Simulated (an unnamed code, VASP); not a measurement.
## AlN: VASP beside the unnamed code

One calculation is typed for both programs; each brings its own data sets. How far apart do they land? The cell is taken from a series of runs on this material, whose earlier steps may have relaxed, scaled, displaced or heated it; both programs get it as it stands.

Main program and level: unnamed code; plane waves, with VASP 6.6.1 beside it; PBE.

## 1. The starting structure

Symmetry: P6_3mc, No. 186, hexagonal system. The conventional cell has a = 3.130 Å, b = 3.130 Å, c = 5.017 Å, α = 90.00°, β = 90.00°, γ = 120.00°. Nearest to N lie 4 Al at 1.90 to 1.91 Å. Nearest to Al lie 4 N at 1.90 to 1.91 Å. Farther neighbours and most contacts between anions are not listed.

Coordinates:

```
N Al
1.0
     3.12977    0.00000    0.00000
    -1.56489    2.71046    0.00000
     0.00000    0.00000    5.01732
N Al
2 2
Direct
  0.33333 0.66667 0.38077
  0.66667 0.33333 0.88077
  0.33333 0.66667 0.99923
  0.66667 0.33333 0.49923
```

## 2. VASP: zone-centre phonons, PBE

Second derivatives magnify differences that forces hide, and they need a tight electronic threshold.

Lines of VASP's logs that name or quote its potential files are left out.

The input, INCAR:

```
SYSTEM = AlN
PREC = Accurate
ENCUT = 600
EDIFF = 1E-08
NELM = 120
ISMEAR = 0
SIGMA = 0.01
LREAL = .FALSE.
ALGO = Normal
GGA = PE
NBANDS = 14
LORBIT = 11
LWAVE = .FALSE.
LCHARG = .FALSE.
ISIF = 2
IBRION = 8
LEPSILON = .TRUE.
LASPH = .TRUE.
GGA_COMPAT = .FALSE.
EFERMI = MIDGAP
```

The input, POSCAR:

```
AlN
1.0
    3.1297714740      0.0000000000      0.0000000000
   -1.5648857370      2.7104616045      0.0000000000
    0.0000000000      0.0000000000      5.0173186261
N Al
2 2
Direct
    0.3333333333      0.6666666667      0.3807710102
    0.6666666667      0.3333333333      0.8807710102
    0.3333333333      0.6666666667      0.9992289898
    0.6666666667      0.3333333333      0.4992289898
```

The input, KPOINTS:

```
Automatic mesh
0
Gamma
9 9 6
0 0 0
```

PAW data sets: N and Al (PBE family, release 64).

On the command line:

```
export OMP_NUM_THREADS=3
mpirun -np 1 vasp_std
```

Numbers of over 12 decimals in the logs are rounded to 6 here.

Log:

```text
[banner, memory and clock lines left out]
running    1 mpi-ranks, on    1 nodes
 distrk:  each k-point on    1 cores,    1 groups
 distr:  one band on    1 cores,    1 groups
 Offloading initialized ...    1 GPUs detected
 POSCAR found type information on POSCAR N Al
 POSCAR found :  2 types and       4 ions
 LDA part: xc-table for (Slater+PW92), standard interpolation
 POSCAR, INCAR and KPOINTS ok, starting setup
 FFT: planning ... GRIDC
 FFT: planning ... GRID_SOFT
 FFT: planning ... GRID
 WAVECAR not read
 entering main loop
       N       E                     dE             d eps       ncg     rms          rms(c)
DAV:   1     0.528551476712E+02    0.52855E+02   -0.80093E+03  1344   0.114E+03
DAV:   2    -0.299286925024E+02   -0.82784E+02   -0.74729E+02  1874   0.225E+02
DAV:   3    -0.344277001738E+02   -0.44990E+01   -0.44778E+01  1830   0.552E+01
DAV:   4    -0.344616154550E+02   -0.33915E-01   -0.33910E-01  1512   0.535E+00
DAV:   5    -0.344620488419E+02   -0.43339E-03   -0.43337E-03  1824   0.600E-01    0.120E+01
DAV:   6    -0.297576543999E+02    0.47044E+01   -0.13190E+01  1716   0.283E+01    0.414E+00
DAV:   7    -0.297957316077E+02   -0.38077E-01   -0.81279E-01  1488   0.649E+00    0.289E+00
DAV:   8    -0.297894020928E+02    0.63295E-02   -0.80450E-02  1560   0.288E+00    0.561E-01
DAV:   9    -0.297830119903E+02    0.63901E-02   -0.20518E-02  1800   0.106E+00    0.252E-01
DAV:  10    -0.297837015182E+02   -0.68953E-03   -0.30946E-03  1566   0.395E-01    0.158E-01
DAV:  11    -0.297835625690E+02    0.13895E-03   -0.35788E-04  1716   0.152E-01    0.366E-02
DAV:  12    -0.297835656130E+02   -0.30439E-05   -0.16805E-05  1584   0.370E-02    0.919E-03
DAV:  13    -0.297835655263E+02    0.86693E-07   -0.80559E-06  1740   0.231E-02    0.647E-03
DAV:  14    -0.297835654968E+02    0.29514E-07   -0.52723E-07  1698   0.638E-03    0.252E-03
DAV:  15    -0.297835655237E+02   -0.26960E-07   -0.14954E-07  1818   0.314E-03    0.407E-04
DAV:  16    -0.297835655115E+02    0.12214E-07   -0.63286E-09  1068   0.697E-04    0.136E-04
DAV:  17    -0.297835655103E+02    0.11736E-08   -0.55387E-10   978   0.315E-04
   1 F= -.29783566E+02 E0= -.29783566E+02  d E =0.000000E+00
 Linear response reoptimize wavefunctions to high precision
DAV:   1    -0.297835655103E+02    0.48431E-10   -0.29333E-11  1086   0.551E-05
 Linear response G [H, r] |phi>, progress :
  Direction:   1
       N       E                     dE             d eps       ncg     rms
RMM:   1    -0.608459641483E+02   -0.60846E+02    0.10595E+02  3261   0.752E+01
RMM:   2    -0.543617269506E+02    0.64842E+01   -0.33280E+00  2271   0.162E+01
RMM:   3    -0.543979331901E+02   -0.36206E-01   -0.48125E-02  2425   0.174E+00
RMM:   4    -0.543988930727E+02   -0.95988E-03   -0.12945E-03  2580   0.246E-01
RMM:   5    -0.543988737470E+02    0.19326E-04    0.10012E-05  2617   0.381E-02
RMM:   6    -0.543988739704E+02   -0.22342E-06    0.36670E-05  2694   0.655E-03
RMM:   7    -0.543988739924E+02   -0.22047E-07    0.37169E-05  2665   0.141E-03
RMM:   8    -0.543988740847E+02   -0.92256E-07    0.34231E-05  2535   0.458E-04
RMM:   9    -0.543988741758E+02   -0.91098E-07    0.26453E-05  2028   0.310E-04
RMM:  10    -0.543988739638E+02    0.21201E-06    0.71964E-06  1895   0.293E-04
RMM:  11    -0.543988741292E+02   -0.16541E-06   -0.80842E-06  1840   0.295E-04
RMM:  12    -0.543988740199E+02    0.10925E-06    0.12146E-05  1797   0.295E-04
 Linear response G [H, r] |phi>, progress :
  Direction:   2
       N       E                     dE             d eps       ncg     rms
RMM:   1    -0.655504624305E+02   -0.65550E+02    0.27818E+01  3104   0.742E+01
RMM:   2    -0.623032646899E+02    0.32472E+01   -0.29044E+00  2286   0.149E+01
RMM:   3    -0.623358653608E+02   -0.32601E-01   -0.61524E-02  2413   0.161E+00
RMM:   4    -0.623349865280E+02    0.87883E-03   -0.22581E-03  2571   0.230E-01
RMM:   5    -0.623348930241E+02    0.93504E-04   -0.30347E-04  2612   0.355E-02
RMM:   6    -0.623348735361E+02    0.19488E-04   -0.81403E-05  2698   0.607E-03
RMM:   7    -0.623348693749E+02    0.41612E-05   -0.39349E-05  2680   0.130E-03
RMM:   8    -0.623348687694E+02    0.60555E-06   -0.35272E-05  2499   0.435E-04
RMM:   9    -0.623348685961E+02    0.17331E-06   -0.64514E-05  2022   0.303E-04
RMM:  10    -0.623348683237E+02    0.27236E-06   -0.83869E-05  1888   0.288E-04
RMM:  11    -0.623348685487E+02   -0.22498E-06   -0.43874E-05  1852   0.290E-04
RMM:  12    -0.623348683045E+02    0.24421E-06   -0.52069E-05  1821   0.289E-04
 Linear response G [H, r] |phi>, progress :
  Direction:   3
       N       E                     dE             d eps       ncg     rms
RMM:   1    -0.663983022581E+02   -0.66398E+02    0.42423E+01  3118   0.741E+01
RMM:   2    -0.582972193782E+02    0.81011E+01   -0.31859E+00  2202   0.156E+01
RMM:   3    -0.583376529514E+02   -0.40434E-01   -0.45826E-02  2384   0.165E+00
[...]
RMM:   1    -0.437903061664E+00   -0.43790E+00   -0.16131E+00  2687   0.320E+00
RMM:   2    -0.448804137208E+00   -0.10901E-01   -0.48843E-03  2262   0.437E-01
RMM:   3    -0.448875819241E+00   -0.71682E-04   -0.69508E-05  2323   0.464E-02
RMM:   4    -0.448877237277E+00   -0.14180E-05   -0.17076E-06  2454   0.681E-03
RMM:   5    -0.448877269238E+00   -0.31961E-07   -0.34178E-08  2424   0.112E-03
[...]
RMM:   2    -0.448804136178E+00   -0.10901E-01   -0.48843E-03  2262   0.437E-01    0.988E-01
RMM:   3    -0.444361244627E+00    0.44429E-02   -0.65208E-03  2212   0.532E-01    0.605E-01
RMM:   4    -0.472690423942E+00   -0.28329E-01   -0.10391E-02  2325   0.690E-01    0.867E-02
RMM:   5    -0.476579933036E+00   -0.38895E-02   -0.17170E-04  2394   0.101E-01    0.231E-02
RMM:   6    -0.477528812822E+00   -0.94888E-03   -0.18779E-05  2444   0.310E-02    0.762E-03
RMM:   7    -0.477884452643E+00   -0.35564E-03   -0.22504E-06  2402   0.116E-02    0.951E-04
RMM:   8    -0.477911073631E+00   -0.26621E-04   -0.52748E-08  2509   0.167E-03    0.276E-04
RMM:   9    -0.477911904517E+00   -0.83089E-06   -0.55242E-09  2485   0.605E-04    0.290E-05
RMM:  10    -0.477910522716E+00    0.13818E-05   -0.52636E-10  1986   0.740E-05    0.134E-05
RMM:  11    -0.477910414688E+00    0.10803E-06   -0.19281E-09  1571   0.556E-05    0.242E-06
 change of polarisation eV/A/(eV/A) component  3 :    -0.072    -0.050     0.869
 dielectric tensor                  component  3 :    -0.305    -0.215     4.693
 Linear response DOF=            4
 Linear response progress:
  Degree of freedom:   1/  4
       N       E                     dE             d eps       ncg     rms          rms(c)
RMM:   1    -0.235116218597E+00   -0.23512E+00    0.22783E-01 13809   0.328E+00
RMM:   2    -0.236152139894E+00   -0.10359E-02   -0.38835E-03 10933   0.480E-01    0.176E-01
RMM:   3    -0.237091959720E+00   -0.93982E-03   -0.90040E-04 10471   0.201E-01    0.871E-02
RMM:   4    -0.238994995507E+00   -0.19030E-02   -0.85976E-04 10733   0.184E-01    0.228E-02
RMM:   5    -0.238983681590E+00    0.11314E-04   -0.26647E-05 12443   0.407E-02    0.257E-03
RMM:   6    -0.239015974769E+00   -0.32293E-04   -0.33396E-07 12745   0.461E-03    0.120E-03
RMM:   7    -0.239011574842E+00    0.43999E-05    0.11998E-07 12759   0.166E-03    0.911E-05
RMM:   8    -0.239011640384E+00   -0.65541E-07    0.33269E-07 13248   0.182E-04    0.574E-05
RMM:   9    -0.239011563528E+00    0.76856E-07    0.44322E-08 12958   0.887E-05    0.425E-06
RMM:  10    -0.239011606591E+00   -0.43063E-07    0.29558E-08 13359   0.222E-05    0.247E-06
RMM:  11    -0.239011605730E+00    0.86087E-09    0.69291E-09 12449   0.163E-05    0.423E-07
 first order change of Fermi-energy  -0.42493E-04
 force on displaced ion       1 direction 1 : -15.005  -0.000  -0.000
 Born effective charge ion    1 direction 1 :  -2.516   0.000   0.000
 Linear response progress:
  Degree of freedom:   2/  4
       N       E                     dE             d eps       ncg     rms          rms(c)
RMM:   1    -0.251482981383E+00   -0.25148E+00    0.23684E-01  3447   0.328E+00
RMM:   2    -0.251460624407E+00    0.22357E-04   -0.36010E-03  2746   0.470E-01    0.180E-01
RMM:   3    -0.251782398999E+00   -0.32177E-03   -0.18077E-03  2740   0.244E-01    0.824E-02
RMM:   4    -0.253105474888E+00   -0.13231E-02   -0.94210E-04  2923   0.160E-01    0.233E-02
RMM:   5    -0.253258085541E+00   -0.15261E-03   -0.34260E-05  3013   0.348E-02    0.710E-03
RMM:   6    -0.253347820488E+00   -0.89735E-04   -0.31038E-06  3179   0.789E-03    0.250E-03
RMM:   7    -0.253338436027E+00    0.93845E-05   -0.20110E-07  3134   0.311E-03    0.527E-04
RMM:   8    -0.253338919248E+00   -0.48322E-06   -0.24834E-08  3234   0.364E-04    0.260E-04
RMM:   9    -0.253338530705E+00    0.38854E-06   -0.34842E-08  3132   0.289E-04    0.222E-05
RMM:  10    -0.253338785995E+00   -0.25529E-06   -0.23620E-08  3295   0.425E-05    0.128E-05
RMM:  11    -0.253338816158E+00   -0.30163E-07    0.24398E-09  3206   0.317E-05    0.352E-06
RMM:  12    -0.253338820434E+00   -0.42754E-08    0.11681E-08  3227   0.142E-05    0.115E-06
 first order change of Fermi-energy   0.84755E+00
 force on displaced ion       1 direction 3 :  -0.000   0.000 -18.866
 Born effective charge ion    1 direction 3 :   0.000   0.000  -2.676
 Linear response progress:
  Degree of freedom:   3/  4
       N       E                     dE             d eps       ncg     rms          rms(c)
RMM:   1    -0.630347515544E-02   -0.63035E-02    0.25187E-03 16362   0.792E-01
RMM:   2    -0.571243092362E-02    0.59104E-03   -0.43544E-04 11254   0.176E-01    0.845E-02
RMM:   3    -0.560623881246E-02    0.10619E-03   -0.53920E-05 11949   0.599E-02    0.467E-02
RMM:   4    -0.561274792574E-02   -0.65091E-05   -0.51458E-05 11465   0.597E-02    0.839E-03
RMM:   5    -0.560752753401E-02    0.52204E-05    0.71010E-07 12151   0.139E-02    0.125E-03
RMM:   6    -0.560645574949E-02    0.10718E-05    0.36274E-07 12591   0.223E-03    0.556E-04
RMM:   7    -0.560443287188E-02    0.20229E-05   -0.13407E-07 12534   0.984E-04    0.515E-05
RMM:   8    -0.560452338989E-02   -0.90518E-07    0.74815E-08 13054   0.126E-04    0.308E-05
RMM:   9    -0.560448247414E-02    0.40916E-07   -0.11320E-08 12727   0.522E-05    0.475E-06
RMM:  10    -0.560447755937E-02    0.49148E-08    0.15928E-09 13290   0.105E-05    0.307E-06
 first order change of Fermi-energy  -0.47219E-05
 force on displaced ion       3 direction 1 : -14.941  -0.000   0.000
 Born effective charge ion    3 direction 1 :   2.516   0.000   0.000
 Linear response progress:
  Degree of freedom:   4/  4
       N       E                     dE             d eps       ncg     rms          rms(c)
RMM:   1    -0.193406320117E-01   -0.19341E-01   -0.72777E-03  4928   0.124E+00
RMM:   2    -0.113474420876E-01    0.79932E-02   -0.14155E-03  2782   0.388E-01    0.108E-01
RMM:   3    -0.110471860142E-01    0.30026E-03   -0.21711E-04  2949   0.137E-01    0.503E-02
RMM:   4    -0.109771226658E-01    0.70063E-04   -0.23251E-04  3031   0.482E-02    0.254E-02
RMM:   5    -0.109390757480E-01    0.38047E-04   -0.19135E-04  3018   0.410E-02    0.612E-03
RMM:   6    -0.109182038378E-01    0.20872E-04   -0.32287E-05  3105   0.117E-02    0.172E-03
RMM:   7    -0.109154796206E-01    0.27242E-05   -0.26152E-06  3093   0.232E-03    0.371E-04
RMM:   8    -0.109154338747E-01    0.45746E-07    0.83762E-07  3131   0.672E-04    0.165E-04
RMM:   9    -0.109157200555E-01   -0.28618E-06   -0.41539E-07  3138   0.276E-04    0.277E-05
RMM:  10    -0.109156601000E-01    0.59956E-07   -0.42170E-08  3272   0.521E-05    0.117E-05
RMM:  11    -0.109156567642E-01    0.33357E-08    0.20665E-08  3138   0.305E-05    0.252E-06
 first order change of Fermi-energy  -0.84766E+00
 force on displaced ion       3 direction 3 :   0.000  -0.000 -20.244
 Born effective charge ion    3 direction 3 :   0.000  -0.000   2.677
 Born effective charges drift removed
 Linear response finished
```

(Continued in part 2 of 3.)

[Lines on the potential files, build, host, timing and source positions are cut from VASP's logs without a mark.]

[Logs are printed without paths, hosts, clocks, repeated set-up lines and the standing remarks that a program may print on its own settings, such as how far it seeks lower states.]

[Hosts, paths, dates, database ids (printed as entryN), source tags and the programs' standing remarks are cut or masked in the printed files.]

[VASP runs that did not converge can be left out without a line of their own.]
